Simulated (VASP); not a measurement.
# Which native defect does WC (Qusongite) form most easily?, part 2 of 7

Aim: formation energies of the vacancies and antisites of WC (Qusongite), in the two limits of its composition. The start is a cell from a database of measured crystal structures.

VASP 6.6.1, plane waves and PAW; the level of theory is named at each step.

Still holding for the runs below: The k-mesh is coarse for a metal.

So far. Step 2 (The host at zero pressure): The run ended after 3 ionic steps, 0.002 eV below its first step, once forces and stress met EDIFFG = -0.02.

## Step 3: The perfect supercell

Level of this step: PBEsol; plane waves and PAW (W, C) (VASP).

System of this step: WC (Qusongite). The cell holds 54 atoms: 27 W and 27 C. Its edges and angles: a = 8.697 Å, b = 8.697 Å, c = 8.481 Å, α = 90.0°, β = 90.0°, γ = 120.0°. It derives from WC (Qusongite).

The same cell, mesh and cutoff without the defect give the energy to subtract and, in a gapped host, the band edges to count from, so that most errors cancel.

INCAR

```
SYSTEM = WC
PREC = Normal
ENCUT = 400
EDIFF = 1E-05
NELM = 120
ISMEAR = 1
SIGMA = 0.2
LREAL = Auto
ALGO = Fast
GGA = PS
NBANDS = 176
LASPH = .TRUE.
LORBIT = 11
LWAVE = .FALSE.
LCHARG = .FALSE.
KPAR = 4
NCORE = 2
```

POSCAR

```
WC
1.0
    8.6965342020      0.0000000000      0.0000000000
   -4.3482671010      7.5314195439      0.0000000000
    0.0000000000      0.0000000000      8.4809633964
W C
27 27
Direct
    0.0000000000      0.0000000000      0.0000000000
    0.0000000000      0.0000000000      0.3333333333
    0.0000000000      0.0000000000      0.6666666667
    0.0000000000      0.3333333333      0.0000000000
    0.0000000000      0.3333333333      0.3333333333
    0.0000000000      0.3333333333      0.6666666667
    0.0000000000      0.6666666667      0.0000000000
    0.0000000000      0.6666666667      0.3333333333
    0.0000000000      0.6666666667      0.6666666667
    0.3333333333      0.0000000000      0.0000000000
    0.3333333333      0.0000000000      0.3333333333
    0.3333333333      0.0000000000      0.6666666667
    0.3333333333      0.3333333333      0.0000000000
    0.3333333333      0.3333333333      0.3333333333
    0.3333333333      0.3333333333      0.6666666667
    0.3333333333      0.6666666667      0.0000000000
    0.3333333333      0.6666666667      0.3333333333
    0.3333333333      0.6666666667      0.6666666667
    0.6666666667      0.0000000000      0.0000000000
    0.6666666667      0.0000000000      0.3333333333
    0.6666666667      0.0000000000      0.6666666667
    0.6666666667      0.3333333333      0.0000000000
    0.6666666667      0.3333333333      0.3333333333
    0.6666666667      0.3333333333      0.6666666667
    0.6666666667      0.6666666667      0.0000000000
    0.6666666667      0.6666666667      0.3333333333
    0.6666666667      0.6666666667      0.6666666667
    0.2222222222      0.1111111111      0.1666666667
    0.2222222222      0.1111111111      0.5000000000
    0.2222222222      0.1111111111      0.8333333333
    0.2222222222      0.4444444444      0.1666666667
    0.2222222222      0.4444444444      0.5000000000
    0.2222222222      0.4444444444      0.8333333333
    0.2222222222      0.7777777778      0.1666666667
    0.2222222222      0.7777777778      0.5000000000
    0.2222222222      0.7777777778      0.8333333333
    0.5555555556      0.1111111111      0.1666666667
    0.5555555556      0.1111111111      0.5000000000
    0.5555555556      0.1111111111      0.8333333333
    0.5555555556      0.4444444444      0.1666666667
    0.5555555556      0.4444444444      0.5000000000
    0.5555555556      0.4444444444      0.8333333333
    0.5555555556      0.7777777778      0.1666666667
    0.5555555556      0.7777777778      0.5000000000
    0.5555555556      0.7777777778      0.8333333333
    0.8888888889      0.1111111111      0.1666666667
    0.8888888889      0.1111111111      0.5000000000
    0.8888888889      0.1111111111      0.8333333333
    0.8888888889      0.4444444444      0.1666666667
    0.8888888889      0.4444444444      0.5000000000
    0.8888888889      0.4444444444      0.8333333333
    0.8888888889      0.7777777778      0.1666666667
    0.8888888889      0.7777777778      0.5000000000
    0.8888888889      0.7777777778      0.8333333333
```

KPOINTS

```
Automatic mesh
0
Gamma
3 3 3
0 0 0
```

Potentials, in the order of the species: W and C (PBE family, release 64).

Run with:

```console
> mpirun -np 8 vasp_std
```

The log of the run:

```text
[banner, memory and clock lines left out]
running    8 mpi-ranks, on    1 nodes
 distrk:  each k-point on    2 cores,    4 groups
 distr:  one band on    2 cores,    1 groups

 POSCAR found type information on POSCAR W C
 POSCAR found :  2 types and      54 ions
 [... a notice as in an earlier step ...]

 LDA part: xc-table for (Slater+PW92), standard interpolation
 POSCAR, INCAR and KPOINTS ok, starting setup
 FFT: planning ... GRIDC
 FFT: planning ... GRID_SOFT
 FFT: planning ... GRID
 WAVECAR not read
 entering main loop
       N       E                     dE             d eps       ncg     rms          rms(c)
DAV:   1     0.915239924264E+03    0.91524E+03   -0.10863E+05  2120   0.116E+03
DAV:   2    -0.592208376311E+03   -0.15074E+04   -0.14347E+04  2576   0.327E+02
DAV:   3    -0.723230953918E+03   -0.13102E+03   -0.12864E+03  2848   0.812E+01
DAV:   4    -0.727403714864E+03   -0.41728E+01   -0.41464E+01  2624   0.160E+01
DAV:   5    -0.727569494243E+03   -0.16578E+00   -0.16546E+00  2848   0.287E+00    0.184E+02
RMM:   6    -0.645696383873E+03    0.81873E+02   -0.36595E+02  2409   0.317E+01    0.505E+01
RMM:   7    -0.649402195216E+03   -0.37058E+01   -0.78542E+01  2708   0.169E+01    0.382E+01
RMM:   8    -0.649589003113E+03   -0.18681E+00   -0.83087E+00  2872   0.543E+00    0.340E+01
RMM:   9    -0.679998187892E+03   -0.30409E+02   -0.24764E+02  4143   0.239E+01    0.563E+01
RMM:  10    -0.648255137279E+03    0.31743E+02   -0.11283E+02  3894   0.163E+01    0.768E+00
RMM:  11    -0.647846352697E+03    0.40878E+00   -0.15298E+00  2678   0.217E+00    0.535E+00
RMM:  12    -0.647623048197E+03    0.22330E+00   -0.14874E+00  2734   0.186E+00    0.258E+00
RMM:  13    -0.647629840586E+03   -0.67924E-02   -0.30056E-01  3081   0.105E+00    0.234E+00
RMM:  14    -0.647627818180E+03    0.20224E-02   -0.32020E-02  2742   0.318E-01    0.919E-01
RMM:  15    -0.647632470247E+03   -0.46521E-02   -0.54575E-03  2499   0.174E-01    0.735E-01
RMM:  16    -0.647628919056E+03    0.35512E-02   -0.52307E-03  2742   0.143E-01    0.266E-01
RMM:  17    -0.647627968247E+03    0.95081E-03   -0.36939E-03  2762   0.917E-02    0.167E-01
RMM:  18    -0.647627481097E+03    0.48715E-03   -0.24846E-03  2789   0.788E-02    0.104E-01
RMM:  19    -0.647627456006E+03    0.25091E-04   -0.64463E-04  3052   0.443E-02    0.192E-02
RMM:  20    -0.647627457875E+03   -0.18688E-05   -0.58181E-05  1911   0.128E-02
   1 F= -.64762746E+03 E0= -.64761023E+03  d E =-.516849E-01
```

Wall time 2.3 min (8 MPI ranks of Intel Xeon Platinum 8259CL at 2.50GHz (Skylake/Cascade Lake), shared host); peak memory 2.6 GiB; 14 min of CPU time.

Parts of OUTCAR (step 3):

```text
  LATTYP: Found a hexagonal cell.
 ALAT       =     8.6965342020
 C/A-ratio  =     0.9752118717

The static configuration has the point symmetry D_3h.

 Found      6 irreducible k-points:

   k-points           NKPTS =      6   k-points in BZ     NKDIM =      6   number of bands    NBANDS=    176

   dimension x,y,z NGX =    48 NGY =   48 NGZ =   42
   dimension x,y,z NGXF=    96 NGYF=   96 NGZF=   84

   ENCUT  =  400.0 eV  29.40 Ry    5.42 a.u.  14.18 14.18 13.83*2*pi/ulx,y,z

   NELECT =     270.0000    total number of electrons

 E-fermi :   8.2712

 k-point     1 :       0.0000    0.0000    0.0000
  band No.  band energies     occupation
    ...
    130       7.5034      2.00000
    131       8.1495      1.84769
    132       8.1495      1.84769
    133       8.1495      1.84768
    134       8.1495      1.84768
    135       8.4287      0.02636
    136       8.8569     -0.00028
    137       8.8569     -0.00028
    138       9.3017     -0.00000
    139       9.3017     -0.00000
    ...

 k-point     2 :       0.3333    0.0000    0.0000
  band No.  band energies     occupation
    ...
    133       7.8467      2.01056
    134       8.2896      0.84476
    135       8.2896      0.84476
    136       8.3322      0.50923
    137       8.3322      0.50918
    138       9.1398     -0.00000
    139       9.1398     -0.00000
    140       9.2697     -0.00000
    141       9.2697     -0.00000
    142      10.1619     -0.00000
    ...

  Total       -5.2503359     -5.2503359     -4.8107266      0.0000000      0.0000000      0.0000000
  in kB      -15.1436105    -15.1436105    -13.8756398      0.0000000      0.0000000      0.0000000
  external PRESSURE =     -14.7209536 kB  Pullay stress =       0.0000000 kB

  energy-cutoff  :      400.00
  volume of cell :      555.48
      direct lattice vectors                 reciprocal lattice vectors
     8.696534202  0.000000000  0.000000000     0.114988336  0.066388547  0.000000000
    -4.348267101  7.531419544  0.000000000     0.000000000  0.132777094  0.000000000
     0.000000000  0.000000000  8.480963396     0.000000000  0.000000000  0.117911133

 POSITION                                       TOTAL-FORCE (eV/Angst)
 -----------------------------------------------------------------------------------
      0.00000      0.00000      0.00000         0.000000     -0.000000     -0.000000
      0.00000      0.00000      2.82699         0.000000     -0.000000      0.000000
      0.00000      0.00000      5.65398        -0.000000      0.000000     -0.000000
     -1.44942      2.51047      0.00000         0.000000     -0.000000     -0.000000
     -1.44942      2.51047      2.82699        -0.000000      0.000000      0.000000
     -1.44942      2.51047      5.65398         0.000000      0.000000     -0.000000
     -2.89884      5.02095      0.00000        -0.000000     -0.000000      0.000000
     -2.89884      5.02095      2.82699         0.000000      0.000000     -0.000000
     -2.89884      5.02095      5.65398        -0.000000      0.000000      0.000000
      2.89884      0.00000      0.00000         0.000000     -0.000000     -0.000000
      2.89884      0.00000      2.82699        -0.000000     -0.000000      0.000000
      2.89884      0.00000      5.65398        -0.000000      0.000000     -0.000000
      1.44942      2.51047      0.00000        -0.000000      0.000000      0.000000
      1.44942      2.51047      2.82699         0.000000      0.000000      0.000000
      1.44942      2.51047      5.65398        -0.000000      0.000000     -0.000000
     -0.00000      5.02095      0.00000        -0.000000     -0.000000      0.000000
     -0.00000      5.02095      2.82699        -0.000000     -0.000000     -0.000000
     -0.00000      5.02095      5.65398        -0.000000      0.000000      0.000000
      5.79769      0.00000      0.00000        -0.000000     -0.000000     -0.000000
      5.79769      0.00000      2.82699         0.000000     -0.000000      0.000000
      5.79769      0.00000      5.65398        -0.000000      0.000000     -0.000000
      4.34827      2.51047      0.00000        -0.000000      0.000000     -0.000000
      4.34827      2.51047      2.82699        -0.000000      0.000000     -0.000000
      4.34827      2.51047      5.65398        -0.000000      0.000000     -0.000000
      2.89884      5.02095      0.00000        -0.000000     -0.000000      0.000000
      2.89884      5.02095      2.82699        -0.000000     -0.000000     -0.000000
      2.89884      5.02095      5.65398        -0.000000     -0.000000      0.000000
      1.44942      0.83682      1.41349         0.000000     -0.000000      0.000000
      1.44942      0.83682      4.24048         0.000000     -0.000000      0.000000
      1.44942      0.83682      7.06747        -0.000000     -0.000000     -0.000000
      0.00000      3.34730      1.41349         0.000000     -0.000000      0.000000
      0.00000      3.34730      4.24048         0.000000      0.000000      0.000000
      0.00000      3.34730      7.06747        -0.000000     -0.000000     -0.000000
     -1.44942      5.85777      1.41349        -0.000000      0.000000      0.000000
     -1.44942      5.85777      4.24048         0.000000     -0.000000     -0.000000
     -1.44942      5.85777      7.06747         0.000000      0.000000      0.000000
      4.34827      0.83682      1.41349         0.000000      0.000000      0.000000
      4.34827      0.83682      4.24048         0.000000     -0.000000      0.000000
[...]
-----------------------------------------------------------------------------------
    total drift:                                0.000014     -0.000008      0.000000

  FREE ENERGIE OF THE ION-ELECTRON SYSTEM (eV)
  ---------------------------------------------------
  free  energy   TOTEN  =      -647.6274578748 eV

  energy  without entropy=     -647.5757729701  energy(sigma->0) =     -647.61022957

 total charge
# of ion       s       p       d       tot
------------------------------------------
    1        0.628   0.896   4.419   5.943
    2        0.628   0.896   4.419   5.943
    3        0.628   0.896   4.419   5.943
    4        0.628   0.896   4.419   5.943
    5        0.628   0.896   4.419   5.943
    6        0.628   0.896   4.419   5.943
    7        0.628   0.896   4.419   5.943
    8        0.628   0.896   4.419   5.943
    9        0.628   0.896   4.419   5.943
   10        0.628   0.896   4.419   5.943
   11        0.628   0.896   4.419   5.943
   12        0.628   0.896   4.419   5.943
   13        0.628   0.896   4.419   5.943
   14        0.628   0.896   4.419   5.943
   15        0.628   0.896   4.419   5.943
   16        0.628   0.896   4.419   5.943
   17        0.628   0.896   4.419   5.943
   18        0.628   0.896   4.419   5.943
   19        0.628   0.896   4.419   5.943
   20        0.628   0.896   4.419   5.943
   21        0.628   0.896   4.419   5.943
   22        0.628   0.896   4.419   5.943
   23        0.628   0.896   4.419   5.943
   24        0.628   0.896   4.419   5.943
   25        0.628   0.896   4.419   5.943
   26        0.628   0.896   4.419   5.943
   27        0.628   0.896   4.419   5.943
   28        0.853   1.568   0.000   2.421
   29        0.853   1.568   0.000   2.421
   30        0.853   1.568   0.000   2.421
   31        0.853   1.568   0.000   2.421
   32        0.853   1.568   0.000   2.421
   33        0.853   1.568   0.000   2.421
   34        0.853   1.568   0.000   2.421
   35        0.853   1.568   0.000   2.421
   36        0.853   1.568   0.000   2.421
   37        0.853   1.568   0.000   2.421
[...]
--------------------------------------------------
tot         39.979  66.529 119.319 225.827

[... 1 part as in an earlier step ...]

[... 7 further parts left out ...]
```

This step gave:

| Item | Value |
| --- | --- |
| electronic cycles | 20 |
| electrons | 270 |
| free energy (TOTEN) | -647.6275 eV |
| energy at zero smearing | -647.6102 eV |
| Fermi energy | 8.271 eV |

At this cutoff and mesh the cell shows a pressure of -1.5 GPa, where the relaxation had removed it: an error of the smaller basis, which host and defect cells share.

The host is treated as a metal, as its relaxation found a gap under 0.3 eV or none, and only the neutral defect is run.

(Continued in part 3 of 7.)

[Lines on the potential files, build, host, timing and source positions are cut from VASP's logs without a mark.]

[Logs are printed without paths, hosts, clocks, repeated set-up lines and the standing remarks that a program may print on its own settings, such as how far it seeks lower states.]

[Hosts, paths, dates, database ids (printed as entryN), source tags and the programs' standing remarks are cut or masked in the printed files.]

[Runs that stopped without an error message from VASP are left out.]

[In band tables of VASP the shares of atoms and orbitals are scaled to a sum of 1 inside the atoms' spheres.]
